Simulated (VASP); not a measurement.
# In, self-consistent run: which settings are enough?

In, I4/mmm (no. 139), 1 atom in the cell. PBEsol; PAW potentials In_d (PBE set). VASP 6.6.1.

Wanted: stress within 0.2 GPa.

What the run is for: stress; Accuracy asked: standard.

Caution: the series after EDIFF ran at its loose choice, so their scatter is partly unfinished convergence.

POSCAR:
```
In
1.0
   -1.6254700000      1.6254700000      2.5108055000
    1.6254700000     -1.6254700000      2.5108055000
    1.6254700000      1.6254700000     -2.5108055000
In
1
Direct
    0.0000000000      0.0000000000      0.0000000000
```

The series start from Plane-wave cutoff (eV): 310; Smearing width (eV): 0.1; k-point mesh: 16 × 16 × 16; Precision mode (PREC): Accurate; Electronic threshold (eV): 1e-6; Bands in all (NBANDS): 16; Aspherical gradient terms in the spheres (LASPH): yes; Electronic algorithm: ALGO=Normal; Delay and inner steps: defaults; Support grid and gradient cutoff: ADDGRID=False GGA_COMPAT=False. Each series keeps the choices made before it, and each single choice may use up half of a tolerance.

## Plane-wave cutoff (eV)

| Plane-wave cutoff (eV) | Stress, largest deviation (GPa) | SCF iterations | Time (s) |
|---|---|---|---|
| 190 | 35.99 | 10 | 33 |
| 240 | 0.92 | 9 | 47 |
| 280 | 0.24 | 10 | 60 |
| 310 | 0.64 | 10 | 90 |
| 360 | 0.40 | 10 | 98 |
| 420 | 0.01 | 10 | 118 |
| 500 | 0.06 | 10 | 200 |
| 620 (reference) | 0.00 | 10 | 254 |

Chosen: 420, the loosest value from which every tighter one stays within half of the tolerance.

## Smearing width (eV)

| Smearing width (eV) | Stress, largest deviation (GPa) | SCF iterations | Time (s) |
|---|---|---|---|
| 0.4 | 0.30 | 10 | 132 |
| 0.3 | 0.20 | 10 | 95 |
| 0.2 | 0.11 | 10 | 122 |
| 0.15 | 0.09 | 10 | 107 |
| 0.1 | 0.06 | 10 | 118 |
| 0.05 (reference) | 0.00 | 10 | 117 |

Chosen: 0.15.

These runs use the 16 × 16 × 16 mesh, and narrower widths need denser meshes.

## k-point mesh

| k-point mesh | Stress, largest deviation (GPa) | SCF iterations | Time (s) |
|---|---|---|---|
| 5 × 5 × 5 | 5.64 | 10 | 9.7 |
| 7 × 7 × 7 | 0.96 | 11 | 15 |
| 8 × 8 × 8 | 2.28 | 10 | 23 |
| 10 × 10 × 10 | 1.77 | 10 | 33 |
| 13 × 13 × 13 | 0.03 | 10 | 60 |
| 16 × 16 × 16 | 0.34 | 10 | 107 |
| 19 × 19 × 19 | 0.11 | 10 | 158 |
| 22 × 22 × 22 (reference) | 0.00 | 10 | 232 |

Chosen: 22 × 22 × 22; the next looser run is off by more than half of the tolerance, so convergence isn't shown beyond this value.

## Precision mode (PREC)

| Precision mode (PREC) | Stress, largest deviation (GPa) | SCF iterations | Time (s) |
|---|---|---|---|
| SingleN | 0.07 | 10 | 118 |
| Normal | 0.00 | 10 | 142 |
| Accurate (reference) | 0.00 | 10 | 232 |

Chosen: SingleN.

## Electronic threshold (eV)

| Electronic threshold (eV) | Stress, largest deviation (GPa) | SCF iterations |
|---|---|---|
| 0.001 | 0.59 | 8 |
| 0.0001 | 0.00 | 9 |
| 1e-5 | 0.00 | 9 |
| 1e-6 | 0.02 | 10 |
| 1e-7 | 0.01 | 11 |
| 1e-8 (reference) | 0.00 | 13 |

Chosen: 0.0001.

## Bands in all (NBANDS)

| Bands in all (NBANDS) | Stress, largest deviation (GPa) | SCF iterations |
|---|---|---|
| 8 | 0.04 | 9 |
| 9 | 0.03 | 9 |
| 11 | 0.05 | 9 |
| 13 | 0.06 | 9 |
| 16 | 0.08 | 9 |
| 25 (reference) | 0.00 | 9 |

Chosen: 8.

## Aspherical gradient terms in the spheres (LASPH)

| Aspherical gradient terms in the spheres (LASPH) | Stress, largest deviation (GPa) | SCF iterations |
|---|---|---|
| no | 0.00 | 9 |
| yes (reference) | 0.00 | 9 |

Chosen: no.

## Electronic algorithm

| Electronic algorithm | Stress, largest deviation (GPa) | SCF iterations | Time (s) |
|---|---|---|---|
| ALGO=Normal | 0.00 | 9 | 73 |
| ALGO=Fast | 0.52 | 10 | 84 |
| ALGO=VeryFast | 0.68 | 16 | 116 |
| ALGO=All ISEARCH=1 | 0.11 | 11 | 85 |
| ALGO=All ISEARCH=0 | 0.11 | 11 | 70 |
| ALGO=Damped TIME=0.4 | 0.07 | 18 | 98 |
| ALGO=Damped TIME=0.1 | 0.08 | 25 | 130 |

Chosen: ALGO=Normal; no other choice that stays within half of the tolerance saves 30 % of the time.

All of these runs have EDIFF = 0.0001, as chosen above, so part of the differences may be unfinished self-consistency.

## Delay and inner steps

| Delay and inner steps | Stress, largest deviation (GPa) | SCF iterations | Time (s) |
|---|---|---|---|
| defaults | 0.00 | 9 | 73 |
| NELMDL=-2 | 0.04 | 7 | 51 |
| NELMDL=-8 | 0.01 | 12 | 74 |
| NELMDL=-12 | 0.01 | 16 | 90 |
| NRMM=2 | 0.05 | 9 | 48 |
| NRMM=6 | 0.01 | 9 | 66 |
| WEIMIN=0.001 | 0.00 | 9 | 56 |

Chosen: NRMM=2, the fastest of those that stay within half of the tolerance.

## Support grid and gradient cutoff

| Support grid and gradient cutoff | Stress, largest deviation (GPa) | SCF iterations | Time (s) |
|---|---|---|---|
| ADDGRID=False GGA_COMPAT=False | 0.00 | 9 | 48 |
| ADDGRID=True GGA_COMPAT=False | 0.11 | 9 | 67 |
| ADDGRID=False GGA_COMPAT=True | 0.03 | 9 | 45 |

Chosen: ADDGRID=False GGA_COMPAT=False.

## All choices together

| Input | Stress, largest deviation (GPa) |
|---|---|
| the program's defaults (naive) | 1.74 |
| chosen settings | 0.18 |
| reference settings throughout | 0.00 |

The chosen settings stay within the tolerance of the reference run, but the reference itself isn't shown to be converged in: k-point mesh.

Values of the reference run: Stress: -1.429, 0, 0, 0, -1.429, 0, 0, 0, -1.594 GPa.

The joint check then changed Smearing width (eV) from 0.15 to 0.1; Precision mode (PREC) from SingleN to Normal, and the input below holds these values.

## The input

INCAR:
```
ADDGRID = False
ALGO = Normal
EDIFF = 1E-4
ENCUT = 420
GGA = PS
GGA_COMPAT = False
ISIF = 2
ISMEAR = 1
LASPH = False
LCHARG = False
LREAL = False
LWAVE = False
NBANDS = 8
NELM = 120
NRMM = 2
PREC = Normal
SIGMA = 0.1
```

KPOINTS:
```
Automatic mesh
0
Gamma
  22 22 22
  0 0 0
```

Commands:
```
cat potpaw_PBE.64/In_d/POTCAR > POTCAR
mpirun -np 1 vasp_std > vasp.out
```

The chosen input took VASP 6.6.1 42 s on 1 core (AMD EPYC 7R43 (Zen 3)), a shared host.

## An input that fails: one k point for a small cell

It runs to its end, but against the unchanged starting input it is off by 8.36 GPa in the stress.

k mesh: 16 × 16 × 16 becomes 1 × 1 × 1.

Changes against the starting input:
```
- NELM = 120
+ NELM = 64
```
